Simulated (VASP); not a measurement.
# Which magnetic order does FeSi take?, part 3 of 3

Is FeSi a ferromagnet or an antiferromagnet at this level? The start is a cell from a database of measured crystal structures.

VASP 6.6.1, plane waves and PAW; the level of theory is named at each step.

Still holding for the runs below: The gap is under twice the smearing width, so the edge states are partly filled and the run can't tell a small gap from a semimetal.

So far. Step 4 (Magnetic order, 16 atoms, start order antiferro …): The largest moment at the end is 0.00 μB, and the moments of the cell sum to 0.00 μB.

The database entry behind the starting cell differs from later determinations by our own check (an axis about 1.4 % long against later determinations), so it need not match the best structure at ambient conditions.

## (5) Magnetic order, 16 atoms, start order antiferro q=(0,1/2,1/2)

Level of this step: PBE, spin-polarised, from moments of both signs; plane waves and PAW (Fe, Si) (VASP).

Contents of INCAR:

```
SYSTEM = FeSi
PREC = Normal
ENCUT = 350
EDIFF = 1E-06
NELM = 150
ISMEAR = -1
SIGMA = 0.15
LREAL = .FALSE.
ALGO = Normal
GGA = PE
NBANDS = 76
ISPIN = 2
MAGMOM = 2.8 -2.8 2.8 -2.8 2.8 -2.8 -2.8 2.8 0 0 0 0 0 0 0 0
LASPH = .TRUE.
LMAXMIX = 4
LORBIT = 11
LWAVE = .FALSE.
LCHARG = .FALSE.
KPAR = 4
AMIX = 0.2
BMIX = 1E-04
AMIX_MAG = 0.8
BMIX_MAG = 1E-04
```

Contents of POSCAR:

```
FeSi
1.0
    4.5507000000      0.0000000000      0.0000000000
    0.0000000000      9.1014000000      0.0000000000
    0.0000000000      4.5507000000      4.5507000000
Fe Si
8 8
Direct
    0.1365200000      0.0000000000      0.1365200000
    0.1365200000      0.5000000000      0.1365200000
    0.3634800000      0.1134800000      0.6365200000
    0.3634800000      0.6134800000      0.6365200000
    0.6365200000      0.7500000000      0.8634800000
    0.6365200000      0.2500000000      0.8634800000
    0.8634800000      0.1365200000      0.3634800000
    0.8634800000      0.6365200000      0.3634800000
    0.8424000000      0.0000000000      0.8424000000
    0.8424000000      0.5000000000      0.8424000000
    0.6576000000      0.9076000000      0.3424000000
    0.6576000000      0.4076000000      0.3424000000
    0.3424000000      0.2500000000      0.1576000000
    0.3424000000      0.7500000000      0.1576000000
    0.1576000000      0.8424000000      0.6576000000
    0.1576000000      0.3424000000      0.6576000000
```

Contents of KPOINTS:

```
Automatic mesh
0
Gamma
10 5 10
0 0 0
```

The projector-augmented-wave data sets are Fe and Si (PBE family, release 64).

Launch:

```console
> mpirun -np 4 vasp_std
```

The program printed:

```text
[... set-up lines as in an earlier step ...]
 entering main loop
       N       E                     dE             d eps       ncg     rms          rms(c)
DAV:   1     0.619896183326E+03    0.61990E+03   -0.28057E+04 47424   0.101E+03
DAV:   2    -0.664222150296E+02   -0.68632E+03   -0.64054E+03 47428   0.298E+02
DAV:   3    -0.126817608833E+03   -0.60395E+02   -0.53867E+02 51772   0.104E+02
DAV:   4    -0.130171288585E+03   -0.33537E+01   -0.32848E+01 65984   0.236E+01
[...]
DAV:  19    -0.117508987731E+03   -0.80805E-06   -0.24858E-05 51912   0.401E-02    0.663E-03
DAV:  20    -0.117508988608E+03   -0.87721E-06   -0.13567E-05 49564   0.261E-02    0.368E-03
DAV:  21    -0.117508989049E+03   -0.44153E-06   -0.62529E-07 26528   0.964E-03
   1 F= -.11750899E+03 E0= -.11694324E+03  d E =-.113150E+01  mag=     0.0000
```

Wall time 6 min (4 MPI ranks of Intel Xeon 6975P-C (Granite Rapids), shared host); peak memory 5.6 GiB.

OUTCAR, selected parts (step 5):

```text
  Total      -15.3346554    -15.3286563    -15.3274577      0.0000000      0.0002942      0.0000000
  in kB     -130.3526875   -130.3016921   -130.2915030      0.0000000      0.0025009      0.0000000
  external PRESSURE =    -130.3152942 kB  Pullay stress =       0.0000000 kB

 POSITION                                       TOTAL-FORCE (eV/Angst)
 -----------------------------------------------------------------------------------
      0.62126      0.62126      0.62126        -0.078791     -0.079434     -0.079303
      0.62126      5.17196      0.62126        -0.078791     -0.079434     -0.079303
      1.65409      3.92944      2.89661         0.078679      0.079453     -0.078605
      1.65409      8.48014      2.89661         0.078679      0.079453     -0.078605
      2.89661     10.75549      3.92944        -0.078791      0.079434      0.079303
      2.89661      6.20479      3.92944        -0.078791      0.079434      0.079303
      3.92944      2.89661      1.65409         0.078679     -0.079453      0.078605
      3.92944      7.44731      1.65409         0.078679     -0.079453      0.078605
      3.83351      3.83351      3.83351        -0.082901     -0.082985     -0.082982
      3.83351      8.38421      3.83351        -0.082901     -0.082985     -0.082982
      2.99254      9.81859      1.55816         0.083013      0.083025     -0.082998
      2.99254      5.26789      1.55816         0.083013      0.083025     -0.082998
      1.55816      2.99254      0.71719        -0.082901      0.082985      0.082982
      1.55816      7.54324      0.71719        -0.082901      0.082985      0.082982
      0.71719     10.65956      2.99254         0.083013     -0.083025      0.082998
      0.71719      6.10886      2.99254         0.083013     -0.083025      0.082998
 -----------------------------------------------------------------------------------
    total drift:                               -0.000942     -0.000000     -0.000000

  FREE ENERGIE OF THE ION-ELECTRON SYSTEM (eV)
  ---------------------------------------------------
  free  energy   TOTEN  =      -117.5089890492 eV

  energy  without entropy=     -116.3774921598  energy(sigma->0) =     -116.94324060

 magnetization (x)
# of ion       s       p       d       tot
------------------------------------------
    1        0.000   0.000   0.000   0.000
    2       -0.000  -0.000  -0.000  -0.000
    3        0.000   0.000   0.000   0.000
    4       -0.000  -0.000  -0.000  -0.000
    5        0.000   0.000   0.000   0.000
    6       -0.000  -0.000  -0.000  -0.000
    7       -0.000  -0.000  -0.000  -0.000
    8        0.000   0.000   0.000   0.000
    9       -0.000  -0.000   0.000  -0.000
   10        0.000   0.000   0.000   0.000
   11        0.000   0.000   0.000   0.000
   12       -0.000  -0.000   0.000  -0.000
   13        0.000   0.000   0.000   0.000
[...]
--------------------------------------------------
tot          0.000   0.000   0.000   0.000

[... 3 further parts left out ...]
[key lines of the parts left out:]
E-fermi :   8.9706
```

The largest moment at the end is 0.00 μB, and the moments of the cell sum to 0.00 μB.

## (6) Magnetic order, 16 atoms, start order antiferro q=(0,0,1/2)

INCAR: that of step 5 with these lines changed.

```diff
@@ -12,3 +12,3 @@
 ISPIN = 2
-MAGMOM = 2.8 -2.8 2.8 -2.8 2.8 -2.8 -2.8 2.8 0 0 0 0 0 0 0 0
+MAGMOM = 2.8 -2.8 2.8 -2.8 2.8 -2.8 2.8 -2.8 0 0 0 0 0 0 0 0
 LASPH = .TRUE.
```

Contents of POSCAR:

```
FeSi
1.0
    4.5507000000      0.0000000000      0.0000000000
    0.0000000000      4.5507000000      0.0000000000
    0.0000000000      0.0000000000      9.1014000000
Fe Si
8 8
Direct
    0.1365200000      0.1365200000      0.0682600000
    0.1365200000      0.1365200000      0.5682600000
    0.3634800000      0.8634800000      0.3182600000
    0.3634800000      0.8634800000      0.8182600000
    0.6365200000      0.3634800000      0.4317400000
    0.6365200000      0.3634800000      0.9317400000
    0.8634800000      0.6365200000      0.1817400000
    0.8634800000      0.6365200000      0.6817400000
    0.8424000000      0.8424000000      0.4212000000
    0.8424000000      0.8424000000      0.9212000000
    0.6576000000      0.1576000000      0.1712000000
    0.6576000000      0.1576000000      0.6712000000
    0.3424000000      0.6576000000      0.0788000000
    0.3424000000      0.6576000000      0.5788000000
    0.1576000000      0.3424000000      0.3288000000
    0.1576000000      0.3424000000      0.8288000000
```

Contents of KPOINTS:

```
Automatic mesh
0
Gamma
10 10 5
0 0 0
```

Launch:

```console
> mpirun -np 4 vasp_std
```

The program printed:

```text
[... set-up lines as in an earlier step ...]
 entering main loop
       N       E                     dE             d eps       ncg     rms          rms(c)
DAV:   1     0.619823237094E+03    0.61982E+03   -0.28053E+04 47424   0.101E+03
DAV:   2    -0.662128246669E+02   -0.68604E+03   -0.64006E+03 47428   0.298E+02
DAV:   3    -0.127030874218E+03   -0.60818E+02   -0.54319E+02 51720   0.104E+02
DAV:   4    -0.130367176695E+03   -0.33363E+01   -0.32695E+01 65816   0.236E+01
[...]
DAV:  40    -0.117508965910E+03   -0.33716E-05   -0.11798E-05 25128   0.247E-02    0.135E-02
DAV:  41    -0.117508964073E+03    0.18366E-05   -0.48279E-06 24764   0.182E-02    0.143E-02
DAV:  42    -0.117508963834E+03    0.23914E-06   -0.79391E-08 24716   0.178E-03
   1 F= -.11750896E+03 E0= -.11694321E+03  d E =-.113151E+01  mag=     0.0000
```

Wall time 11 min (4 MPI ranks); peak memory 5.5 GiB; 42 min of CPU time.

OUTCAR, selected parts (step 6):

```text
  Total      -15.3315096    -15.3319199    -15.3204913      0.0000000     -0.0018504      0.0000000
  in kB     -130.3259466   -130.3294342   -130.2322848      0.0000000     -0.0157291      0.0000000
  external PRESSURE =    -130.2958885 kB  Pullay stress =       0.0000000 kB

 POSITION                                       TOTAL-FORCE (eV/Angst)
 -----------------------------------------------------------------------------------
      0.62126      0.62126      0.62126        -0.078807     -0.078598     -0.077218
      0.62126      0.62126      5.17196        -0.078807     -0.078598     -0.077218
      1.65409      3.92944      2.89661         0.078844      0.078753     -0.076925
      1.65409      3.92944      7.44731         0.078844      0.078753     -0.076925
      2.89661      1.65409      3.92944        -0.078807      0.078598      0.077218
      2.89661      1.65409      8.48014        -0.078807      0.078598      0.077218
      3.92944      2.89661      1.65409         0.078844     -0.078753      0.076925
      3.92944      2.89661      6.20479         0.078844     -0.078753      0.076925
      3.83351      3.83351      3.83351        -0.082773     -0.082729     -0.082445
      3.83351      3.83351      8.38421        -0.082773     -0.082729     -0.082445
      2.99254      0.71719      1.55816         0.082736      0.082875     -0.082943
      2.99254      0.71719      6.10886         0.082736      0.082875     -0.082943
      1.55816      2.99254      0.71719        -0.082773      0.082729      0.082445
      1.55816      2.99254      5.26789        -0.082773      0.082729      0.082445
      0.71719      1.55816      2.99254         0.082736     -0.082875      0.082943
      0.71719      1.55816      7.54324         0.082736     -0.082875      0.082943
 -----------------------------------------------------------------------------------
    total drift:                                0.000047      0.000001     -0.000000

  FREE ENERGIE OF THE ION-ELECTRON SYSTEM (eV)
  ---------------------------------------------------
  free  energy   TOTEN  =      -117.5089638342 eV

  energy  without entropy=     -116.3774488540  energy(sigma->0) =     -116.94320634

 magnetization (x)
# of ion       s       p       d       tot
------------------------------------------
    1        0.000  -0.000   0.018   0.018
    2       -0.000   0.000  -0.018  -0.018
    3        0.000   0.000   0.043   0.043
    4       -0.000  -0.000  -0.043  -0.043
    5        0.000  -0.000   0.018   0.018
    6       -0.000   0.000  -0.018  -0.018
    7        0.000   0.000   0.043   0.043
    8       -0.000  -0.000  -0.043  -0.043
    9       -0.000  -0.001   0.000  -0.001
   10        0.000   0.001   0.000   0.001
   11       -0.000  -0.001   0.000  -0.001
   12        0.000   0.001   0.000   0.001
   13       -0.000  -0.001   0.000  -0.001
[...]
--------------------------------------------------
tot          0.000   0.000   0.000   0.000

[... 1 part as in an earlier step ...]

[... 2 further parts left out ...]
[key lines of the parts left out:]
E-fermi :   8.9706
```

Spin moment in the PAW sphere by atom:

| atom | spin moment in the PAW sphere (μB) |
| --- | --- |
| Fe1 | 0.0180 |
| Fe2 | -0.0180 |
| Fe3 | 0.0430 |
| Fe4 | -0.0430 |
| Fe5 | 0.0180 |
| Fe6 | -0.0180 |
| Fe7 | 0.0430 |
| Fe8 | -0.0430 |
| Si9 | -0.0010 |
| Si10 | 0.0010 |
| Si11 | -0.0010 |
| Si12 | 0.0010 |
| Si13 | -0.0010 |
| Si14 | 0.0010 |
| Si15 | -0.0010 |
| Si16 | 0.0010 |

The largest moment at the end is 0.04 μB, and the moments of the cell sum to 0.00 μB.

## (7) Magnetic order, 16 atoms, start order antiferro q=(0,1/2,1/2) (run 2)

INCAR is that of step 6.

Contents of POSCAR:

```
FeSi
1.0
    4.5507000000      0.0000000000      0.0000000000
    0.0000000000      9.1014000000      0.0000000000
    0.0000000000      4.5507000000      4.5507000000
Fe Si
8 8
Direct
    0.1365200000      0.0000000000      0.1365200000
    0.1365200000      0.5000000000      0.1365200000
    0.3634800000      0.1134800000      0.6365200000
    0.3634800000      0.6134800000      0.6365200000
    0.6365200000      0.7500000000      0.8634800000
    0.6365200000      0.2500000000      0.8634800000
    0.8634800000      0.1365200000      0.3634800000
    0.8634800000      0.6365200000      0.3634800000
    0.8424000000      0.0000000000      0.8424000000
    0.8424000000      0.5000000000      0.8424000000
    0.6576000000      0.9076000000      0.3424000000
    0.6576000000      0.4076000000      0.3424000000
    0.3424000000      0.2500000000      0.1576000000
    0.3424000000      0.7500000000      0.1576000000
    0.1576000000      0.8424000000      0.6576000000
    0.1576000000      0.3424000000      0.6576000000
```

Contents of KPOINTS:

```
Automatic mesh
0
Gamma
10 5 10
0 0 0
```

Launch:

```console
> mpirun -np 4 vasp_std
```

The program printed:

```text
[... set-up lines as in an earlier step ...]
 entering main loop
       N       E                     dE             d eps       ncg     rms          rms(c)
DAV:   1     0.619882292662E+03    0.61988E+03   -0.28055E+04 76608   0.101E+03
DAV:   2    -0.662948209230E+02   -0.68618E+03   -0.64018E+03 76608   0.298E+02
DAV:   3    -0.126936552220E+03   -0.60642E+02   -0.54131E+02 83396   0.104E+02
DAV:   4    -0.130285775121E+03   -0.33492E+01   -0.32814E+01105784   0.236E+01
[...]
DAV:  29    -0.117508984122E+03   -0.20297E-05   -0.85574E-05116432   0.659E-02    0.691E-03
DAV:  30    -0.117508985570E+03   -0.14478E-05   -0.76410E-05117592   0.575E-02    0.551E-03
DAV:  31    -0.117508986543E+03   -0.97324E-06   -0.31115E-06 59440   0.124E-02
   1 F= -.11750899E+03 E0= -.11694324E+03  d E =-.113150E+01  mag=    -0.0000
```

Run time: 14 min. Hardware: 4 MPI ranks; peak memory 8.6 GiB; 57 min of CPU time.

From OUTCAR (step 7):

```text
  Total      -15.3551821    -15.3487817    -15.3476107     -0.0000752      0.0001699     -0.0000961
  in kB     -130.5271751   -130.4727687   -130.4628148     -0.0006390      0.0014445     -0.0008167
  external PRESSURE =    -130.4875862 kB  Pullay stress =       0.0000000 kB

 POSITION                                       TOTAL-FORCE (eV/Angst)
 -----------------------------------------------------------------------------------
      0.62126      0.62126      0.62126        -0.078747     -0.079386     -0.079271
      0.62126      5.17196      0.62126        -0.078747     -0.079386     -0.079271
      1.65409      3.92944      2.89661         0.078625      0.079416     -0.078583
      1.65409      8.48014      2.89661         0.078625      0.079416     -0.078583
      2.89661     10.75549      3.92944        -0.078761      0.079365      0.079271
      2.89661      6.20479      3.92944        -0.078761      0.079365      0.079271
      3.92944      2.89661      1.65409         0.078646     -0.079395      0.078572
      3.92944      7.44731      1.65409         0.078646     -0.079395      0.078572
      3.83351      3.83351      3.83351        -0.082872     -0.082962     -0.083008
      3.83351      8.38421      3.83351        -0.082872     -0.082962     -0.083008
      2.99254      9.81859      1.55816         0.083009      0.082996     -0.082975
      2.99254      5.26789      1.55816         0.083009      0.082996     -0.082975
      1.55816      2.99254      0.71719        -0.082913      0.082998      0.083030
      1.55816      7.54324      0.71719        -0.082913      0.082998      0.083030
      0.71719     10.65956      2.99254         0.083013     -0.083032      0.082964
      0.71719      6.10886      2.99254         0.083013     -0.083032      0.082964
 -----------------------------------------------------------------------------------
    total drift:                               -0.000999      0.000024      0.000017

  FREE ENERGIE OF THE ION-ELECTRON SYSTEM (eV)
  ---------------------------------------------------
  free  energy   TOTEN  =      -117.5089865428 eV

  energy  without entropy=     -116.3774855985  energy(sigma->0) =     -116.94323607

 magnetization (x)
# of ion       s       p       d       tot
------------------------------------------
    1        0.000   0.000   0.009   0.009
    2       -0.000  -0.000  -0.009  -0.009
    3       -0.000  -0.000   0.001   0.001
    4        0.000   0.000  -0.001  -0.001
    5       -0.000  -0.000  -0.008  -0.008
    6        0.000   0.000   0.008   0.008
    7        0.000  -0.000   0.001   0.001
    8       -0.000   0.000  -0.001  -0.001
    9       -0.000  -0.000   0.000  -0.000
   10        0.000   0.000   0.000   0.000
   11       -0.000  -0.000   0.000  -0.000
   12        0.000   0.000   0.000   0.000
   13       -0.000  -0.000   0.000  -0.000
[...]
--------------------------------------------------
tot          0.000   0.000   0.000   0.000

[... 1 part as in an earlier step ...]

[... 2 further parts left out ...]
[key lines of the parts left out:]
E-fermi :   8.9707
```

The largest moment at the end is 0.01 μB, and the moments of the cell sum to 0.00 μB.

## (8) Summary

This step: collinear magnetic orders, PBE; plane waves and PAW (VASP 6.6.1).

No new run; the numbers come from the runs before.

This step gave:

* mean moment in the lowest run: 0.667 μB

Orders, by row:

| order | signs | energy above the lowest (meV/magnetic atom) | total moment (μB) | mean moment on carriers (μB) | gap on the mesh (eV) | signs at the end, of the atoms given a moment |
| --- | --- | --- | --- | --- | --- | --- |
| ferro | ++++ | 0 | 2.402 | 0.667 | 0 | ++++ |
| antiferro | ++-- | 4.95 | 0 | 0 | 0.1495 | 0000 |
| antiferro q=(1/2,1/2,1/2) | +-+-+-+- | 4.95 | 0 | 0 | 0.1496 | 00000000 |
| antiferro q=(0,1/2,1/2) | +-+-+--+ | 4.96 | 0 | 0 | 0.1496 | 00000000 |
| antiferro q=(0,0,1/2) | +-+-+-+- | 4.96 | 0 | 0.0305 | 0.1468 | 00000000 |
| antiferro q=(0,1/2,1/2) | +-+-+-+- | 4.96 | 2.00e-7 | 0.00475 | 0.1476 | 00000000 |

## (9) Summary of results

```
lowest order                  : fm
mean moment in the lowest run : 0.667 μB
```

The lowest run started as ferro and holds 0.67 μB on average over the atoms that were given a moment; the next state, from antiferro, lies 5.0 meV a magnetic atom higher. It ends with the signs ++++ and a net moment of 2.40 μB a cell: all moments parallel. The starts antiferro, antiferro q=(1/2,1/2,1/2), antiferro q=(0,1/2,1/2), antiferro q=(0,0,1/2) and antiferro q=(0,1/2,1/2) ended with other signs than typed, or lost moments. The cell was not relaxed for each state; their pressures run from -13.0 to -11.8 GPa, which can move the order. Only these collinear orders were tried, and their comparison leaves spin-orbit coupling out.

[Lines on the potential files, build, host, timing and source positions are cut from VASP's logs without a mark.]

[Logs are printed without paths, hosts, clocks, repeated set-up lines and the standing remarks that a program may print on its own settings, such as how far it seeks lower states.]

[Hosts, paths, dates, database ids (printed as entryN), source tags and the programs' standing remarks are cut or masked in the printed files.]

[Runs that stopped without an error message from VASP are left out.]

[In band tables of VASP the shares of atoms and orbitals are scaled to a sum of 1 inside the atoms' spheres.]
